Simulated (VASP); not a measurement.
# AgSbSeS (P4/mmm) in VASP: a series of runs

The runs below take AgSbSeS through single point, with PBEsol.

Everything below comes from runs of VASP 6.6.1. Logs are shortened: lines on timing, memory, paths and dates and some standing lists are left out, and cuts for length are marked.

**1. The cell of the first run**

The structure is tetragonal, space group P4/mmm (No. 123). The conventional cell has a = 3.807 Å, b = 3.807 Å, c = 5.655 Å, α = 90.00°, β = 90.00°, γ = 90.00°. Ag (site symmetry 4/mmm) has 4 Se at 2.69 Å and 2 S at 2.83 Å within 3.5 Å. Sb (site symmetry 4/mmm) has 4 S at 2.69 Å and 2 Se at 2.83 Å within 3.5 Å. Within 3.5 Å of Se (site symmetry 4/mmm) lie 4 Ag at 2.69 Å and 2 Sb at 2.83 Å. S (site symmetry 4/mmm) has 4 Sb at 2.69 Å and 2 Ag at 2.83 Å within 3.5 Å.

**2. Single point, PBEsol (strained)**

Contents of INCAR:

```
SYSTEM = AgSbSeS
ALGO = Fast
EDIFF = 1E-6
ENCUT = 520
GGA = PS
ISIF = 2
ISMEAR = 0
LASPH = .True.
LCHARG = .False.
LREAL = .False.
LWAVE = .False.
NBANDS = 22
NELM = 80
PREC = Accurate
SIGMA = 0.1
```

Contents of KPOINTS:

```
k-points
0
Gamma
  10 10 8
  0 0 0
```

Contents of POSCAR:

```
AgSbSeS
1.0
    3.8072910524      0.0000000000      0.0000000000
    0.0000000000      3.8072910524      0.0000000000
    0.0000000000      0.0000000000      5.6549941414
Ag Sb Se S
1 1 1 1
Direct
    0.0000000000      0.0000000000      0.0000000000
    0.5000000000      0.5000000000      0.5000000000
    0.5000000000      0.5000000000      0.0000000000
    0.0000000000      0.0000000000      0.5000000000
```

Potentials or basis: VASP PAW PBE potentials, release 64 (Ag, Sb, Se, S).

On the command line:

```bash
> cat potpaw_PBE.64/Ag/POTCAR potpaw_PBE.64/Sb/POTCAR potpaw_PBE.64/Se/POTCAR potpaw_PBE.64/S/POTCAR > POTCAR
> mpirun -np 1 vasp_std > vasp.out
```

OUTCAR:

```text
SYSTEM = AgSbSeS
   EDIFF = 1E-6
   ENCUT = 520
   GGA = PS
   ISIF = 2
   ISMEAR = 0
   LASPH = .True.
   LREAL = .False.
   NELM = 80
   PREC = Accurate

 ion  position               nearest neighbor table
   1  0.000  0.000  0.000-   3 2.69   3 2.69   3 2.69   3 2.69   4 2.83   4 2.83
   2  0.500  0.500  0.500-   4 2.69   4 2.69   4 2.69   4 2.69   3 2.83   3 2.83
   3  0.500  0.500  0.000-   1 2.69   1 2.69   1 2.69   1 2.69   2 2.83   2 2.83
   4  0.000  0.000  0.500-   2 2.69   2 2.69   2 2.69   2 2.69   1 2.83   1 2.83

  LATTYP: Found a simple tetragonal cell.
 ALAT       =     3.8072910524
 C/A-ratio  =     1.4853064984

  Lattice vectors:

 A1 = (   3.8072910524,   0.0000000000,   0.0000000000)
 A2 = (   0.0000000000,   3.8072910524,   0.0000000000)
 A3 = (   0.0000000000,   0.0000000000,   5.6549941414)

Analysis of symmetry for initial positions (statically):
=====================================================================
 Subroutine PRICEL returns:
 Original cell was already a primitive cell.

 Routine SETGRP: Setting up the symmetry group for a
 simple tetragonal supercell.

 Subroutine GETGRP returns: Found 16 space group operations
 (whereof 16 operations were pure point group operations)
 out of a pool of 16 trial point group operations.

The static configuration has the point symmetry D_4h.

Analysis of symmetry for dynamics (positions and initial velocities):
=====================================================================
 Subroutine PRICEL returns:
 Original cell was already a primitive cell.

 Routine SETGRP: Setting up the symmetry group for a
 simple tetragonal supercell.

 Subroutine GETGRP returns: Found 16 space group operations
 (whereof 16 operations were pure point group operations)
 out of a pool of 16 trial point group operations.

The dynamic configuration has the point symmetry D_4h.

 Subroutine INISYM returns: Found 16 space group operations
 (whereof 16 operations are pure point group operations),
 and found     1 'primitive' translations

----------------------------------------------------------------------------------------

                                     Primitive cell

  volume of cell :      81.9718

  direct lattice vectors                    reciprocal lattice vectors
     3.807291052  0.000000000  0.000000000     0.262653941  0.000000000  0.000000000
     0.000000000  3.807291052  0.000000000     0.000000000  0.262653941  0.000000000
     0.000000000  0.000000000  5.654994141     0.000000000  0.000000000  0.176834843

  length of vectors
     3.807291052  3.807291052  5.654994141     0.262653941  0.262653941  0.176834843

  position of ions in fractional coordinates (direct lattice)
     0.000000000  0.000000000  0.000000000
     0.500000000  0.500000000  0.500000000
     0.500000000  0.500000000  0.000000000
     0.000000000  0.000000000  0.500000000

  ion indices of the primitive-cell ions
   primitive index   ion index
                 1           1
                 2           2
                 3           3
                 4           4

----------------------------------------------------------------------------------------

 KPOINTS: k-points

Automatic generation of k-mesh.
 Grid dimensions read from file:
 generate k-points for:   10   10    8

 Generating k-lattice:

  Cartesian coordinates                     Fractional coordinates (reciprocal lattice)
     0.026265394  0.000000000  0.000000000     0.100000000  0.000000000  0.000000000
     0.000000000  0.026265394  0.000000000     0.000000000  0.100000000  0.000000000
     0.000000000  0.000000000  0.022104355     0.000000000  0.000000000  0.125000000

  Length of vectors
     0.026265394  0.026265394  0.022104355

  Shift w.r.t. Gamma in fractional coordinates (k-lattice)
     0.000000000  0.000000000  0.000000000

 Subroutine IBZKPT returns following result:
 ===========================================

 Found    105 irreducible k-points:

 Following reciprocal coordinates:
            Coordinates               Weight
  0.000000  0.000000  0.000000      1.000000
  0.100000  0.000000  0.000000      4.000000
  0.200000  0.000000  0.000000      4.000000
  0.300000  0.000000  0.000000      4.000000
  0.400000  0.000000  0.000000      4.000000
  0.500000  0.000000  0.000000      2.000000
[... 16 lines left out ...]
  0.100000  0.000000  0.125000      8.000000
  0.200000  0.000000  0.125000      8.000000
 [... further k-points ...]
   k-points           NKPTS =    105   k-points in BZ     NKDIM =    105   number of bands    NBANDS=     22
   number of dos      NEDOS =    301   number of ions     NIONS =      4
   total plane-waves  NPLWV =  32928
   dimension x,y,z NGX =    28 NGY =   28 NGZ =   42
   dimension x,y,z NGXF=    56 NGYF=   56 NGZF=   84
   ions per type =               1   1   1   1
   NGX,Y,Z   is equivalent  to a cutoff of  12.23, 12.23, 12.35 a.u.
   NGXF,Y,Z  is equivalent  to a cutoff of  24.45, 24.45, 24.69 a.u.
 SYSTEM =  AgSbSeS
   PREC   = accura    normal or accurate (medium, high low for compatibility)
   ISTART =      0    job   : 0-new  1-cont  2-samecut
   ICHARG =      2    charge: 1-file 2-atom 10-const
   ISPIN  =      1    spin polarized calculation?
   LNONCOLLINEAR =      F non collinear calculations
   LSORBIT =      F    spin-orbit coupling
   LASPH  =      T    aspherical Exc in radial PAW
   ENCUT  =  520.0 eV  38.22 Ry    6.18 a.u.   7.08  7.08 10.51*2*pi/ulx,y,z
   NELM   =     80;   NELMIN=  2; NELMDL= -5     # of ELM steps
   EDIFF  = 0.1E-05   stopping-criterion for ELM
   LREAL  =      F    real-space projection
   EDIFFG = 0.1E-04   stopping-criterion for IOM
   NSW    =      0    number of steps for IOM
   IBRION =     -1    ionic relax: 0-MD 1-quasi-New 2-CG
   NFREE  =      0    steps in history (QN), initial steepest desc. (CG)
   ISIF   =      2    stress and relaxation
   ISYM   =      2    0-nonsym 1-usesym 2-fastsym
   POTIM  = 0.5000    time-step for ionic-motion
   TEBEG  =    0.0;   TEEND  =   0.0 temperature during run
   PSTRESS=    0.0 pullay stress
   NELECT =      28.0000    total number of electrons
   NUPDOWN=      -1.0000    fix difference up-down
   EMIN   =  10.00;   EMAX   =-10.00  energy-range for DOS
   EFERMI =   0.00;   METHOD = LEGACY
   ISMEAR =     0;   SIGMA  =   0.10  broadening in eV -4-tet -1-fermi 0-gaus
   EFERMI_NEDOS =   21; number of points for ismear=-14 and -15
   IALGO  =     68    algorithm
   IMIX   =      4    mixing-type and parameters
     AMIX     =   0.40;   BMIX     =  1.00
     AMIX_MAG =   1.60;   BMIX_MAG =  1.00
  volume/ion in A,a.u.               =      20.49       138.29
  Fermi-wavevector in a.u.,A,eV,Ry     =   1.144387  2.162577 17.818469  1.309621
  Thomas-Fermi vector in A             =   2.281079
   LORBIT       =      0    0 simple, 1 ext, 2 COOP (PROOUT), +10 PAW based schemes
   GGA     = PS    functional components
   LHFCALC =     F    Hartree Fock is set to
   AEXX    =    0.0000 exact exchange contribution
   IVDW    =     0    specifies the selected vdW correction
   LEPSILON=     F    determine dielectric tensor
   LRPA    =     F    only Hartree local field effects (RPA)
 non-spin polarized calculation
 RMM-DIIS sequential band-by-band and
 Gauss-broadening in eV      SIGMA  =   0.10
  energy-cutoff  :      520.00
  volume of cell :       81.97
 maximum number of plane-waves:      2236
   NGX = 15   NGY = 15   NGZ = 21

 number of electron      27.9999991 magnetization

 Free energy of the ion-electron system (eV)
  ---------------------------------------------------
  ext. energy  EPLUGINS =         0.00000000
  ---------------------------------------------------
  free energy    TOTEN  =       -16.59656587 eV

  energy without entropy =      -16.59305197  energy(sigma->0) =      -16.59480892

 E-fermi :   7.3057     XC(G=0): -10.7815

 val. band max:        7.2610349908   @ k =   0.4000   0.3000   0.5000
 cond. band min:       7.3291135478   @ k =   0.3000   0.1000   0.5000
 fundamental gap:      0.0680785571
 Fermi energy:         7.3057149945

 k-point     1 :       0.0000    0.0000    0.0000
  band No.  band energies     occupation
      1      -8.0341      2.00000
      2      -6.0104      2.00000
      3       0.3527      2.00000
      4       0.6641      2.00000
      5       2.5579      2.00000
      6       2.5579      2.00000
[... 14 lines left out ...]
     21      14.2547      0.00000
     22      15.5165      0.00000

 k-point     2 :       0.1000    0.0000    0.0000
  band No.  band energies     occupation
      1      -7.9548      2.00000
      2      -5.9831      2.00000
      3      -0.1614      2.00000
      4       0.7214      2.00000
      5       2.5844      2.00000
      6       2.6635      2.00000
[... 14 lines left out ...]
     21      14.3199      0.00000
     22      15.5382      0.00000

 k-point     3 :       0.2000    0.0000    0.0000
  band No.  band energies     occupation
      1      -7.7223      2.00000
      2      -5.9241      2.00000
      3      -1.1025      2.00000
      4       0.8816      2.00000
      5       2.4248      2.00000
      6       2.4508      2.00000
[... 14 lines left out ...]
     21      14.5158      0.00000
     22      15.4572      0.00000
[... 476 lines left out ...]
 k-point    23 :       0.1000    0.0000    0.1250
  band No.  band energies     occupation
      1      -7.9154      2.00000
      2      -6.0490      2.00000
      3      -0.4028      2.00000
      4       1.0832      2.00000
      5       2.5668      2.00000
      6       2.6749      2.00000
[... 14 lines left out ...]
     21      14.4793      0.00000
     22      15.2623      0.00000

 k-point    24 :       0.2000    0.0000    0.1250
  band No.  band energies     occupation
      1      -7.6837      2.00000
      2      -5.9782      2.00000
      3      -1.2614      2.00000
      4       1.1579      2.00000
      5       2.4365      2.00000
      6       2.4610      2.00000
[... 14 lines left out ...]
     21      14.6507      0.00000
     22      14.8962      0.00000

 [... further k-points ...]

------------------------ aborting loop because EDIFF is reached ----------------------------------------

  FORCE on cell =-STRESS in cart. coord.  units (eV):
  Direction    XX          YY          ZZ          XY          YZ          ZX
  --------------------------------------------------------------------------------------
  -------------------------------------------------------------------------------------
  Total        2.4807670      2.4807670      0.9903217      0.0000000      0.0000000      0.0000000
  in kB       48.4877730     48.4877730     19.3563090      0.0000000      0.0000000      0.0000000
  external PRESSURE =      38.7772850 kB  Pullay stress =       0.0000000 kB

 VOLUME and BASIS-vectors are now :
 -----------------------------------------------------------------------------
  energy-cutoff  :      520.00
  volume of cell :       81.97
      direct lattice vectors                 reciprocal lattice vectors
     3.807291052  0.000000000  0.000000000     0.262653941  0.000000000  0.000000000
     0.000000000  3.807291052  0.000000000     0.000000000  0.262653941  0.000000000
     0.000000000  0.000000000  5.654994141     0.000000000  0.000000000  0.176834843

 POSITION                                       TOTAL-FORCE (eV/Angst)
 -----------------------------------------------------------------------------------
      0.00000      0.00000      0.00000         0.000000      0.000000      0.000000
      1.90365      1.90365      2.82750         0.000000      0.000000      0.000000
      1.90365      1.90365      0.00000         0.000000      0.000000      0.000000
      0.00000      0.00000      2.82750         0.000000      0.000000      0.000000
 -----------------------------------------------------------------------------------
    total drift:                               -0.000000      0.000000     -0.000000

  FREE ENERGIE OF THE ION-ELECTRON SYSTEM (eV)
  ---------------------------------------------------
  free  energy   TOTEN  =       -16.5965658708 eV

  energy  without entropy=      -16.5930519743  energy(sigma->0) =      -16.59480892
```

Run time: 3.6 min. Hardware: 1 thread of Oxide Virtual Turin-like, shared host; peak memory 0.31 GiB.

What came out:

```yaml
Free_energy: -16.5966 eV
Pressure: 3.9 GPa
Band_gap_on_the_k_mesh: zero (bands 14 and 15 overlap by 0.75 eV)
```

Caveat: the cell differs from its parent crystal (strained); the cell stands under pressure; the PAW data sets were made with another functional, which shifts forces and pressure a little; spin-orbit coupling is left out, which moves the levels of the heavy elements.

**3. Single point, PBEsol (strained)**

Contents of INCAR:

```
  PREC = Accurate
  ENCUT = 520
  EDIFF = 1E-7
  ISMEAR = 0
  SIGMA = 0.1
  LREAL = False
  LASPH = True
  NELM = 100
  ALGO = Fast
  ISIF = 2
  LWAVE = False
  LCHARG = False
  GGA = PS
  NBANDS = 22
```

Contents of KPOINTS:

```
Automatic mesh
0
Gamma
  10 10 8
```

Contents of POSCAR:

```
AgSbSeS
1.0
    3.8822073760      0.0000000000      0.0000000000
    0.0000000000      3.8822073760      0.0000000000
    0.0000000000      0.0000000000      5.5043754640
Ag Sb Se S
1 1 1 1
Direct
    0.0000000000      0.0000000000      0.0000000000
    0.5000000000      0.5000000000      0.5000000000
    0.5000000000      0.5000000000      0.0000000000
    0.0000000000      0.0000000000      0.5000000000
```

Potentials or basis: VASP PAW PBE potentials, release 64 (Ag, Sb, Se, S).

On the command line:

```bash
> cat potpaw_PBE.64/Ag/POTCAR potpaw_PBE.64/Sb/POTCAR potpaw_PBE.64/Se/POTCAR potpaw_PBE.64/S/POTCAR > POTCAR
> mpirun -np 1 vasp_std > vasp.out
```

It took 6 min on 1 thread of Oxide Virtual Turin-like, shared host; peak memory 0.33 GiB.

The run converged. Its results:

```yaml
Free_energy: -16.6187 eV
Pressure: 2.4 GPa
Band_gap_on_the_k_mesh: zero (bands 14 and 15 overlap by 0.60 eV)
```

Stress tensor (GPa, compression positive):
```
1.60 0.00 0.00
0.00 1.60 0.00
0.00 0.00 4.08
```

Levels at points of the mesh, in eV from the Fermi level:
```csv
k point,band 11,band 12,band 13,band 14,band 15,band 16,band 17,band 18
"(0.00, 0.00, 0.00)",-3.64,-2.26,-1.71,-1.71,0.98,2.96,4.33,4.33
"(0.50, 0.00, 0.00)",-3.01,-2.83,-1.05,-0.62,-0.34,1.38,4.58,4.81
"(0.50, 0.50, 0.00)",-3.44,-3.44,-3.30,-3.30,0.73,3.80,3.80,5.40
"(0.00, 0.00, 0.50)",-2.21,-2.08,-2.08,-1.51,0.41,3.00,3.79,3.88
"(0.50, 0.00, 0.50)",-2.50,-0.85,-0.37,-0.31,0.09,0.55,0.83,3.80
"(0.50, 0.50, 0.50)",-3.57,-3.40,-2.44,-0.83,0.58,3.53,4.70,4.70
```

Caveat: the cell differs from its parent crystal (strained); the PAW data sets were made with another functional, which shifts forces and pressure a little; spin-orbit coupling is left out, which moves the levels of the heavy elements.

The gap in the log of VASP goes by the Fermi energy; the results here count the filled bands.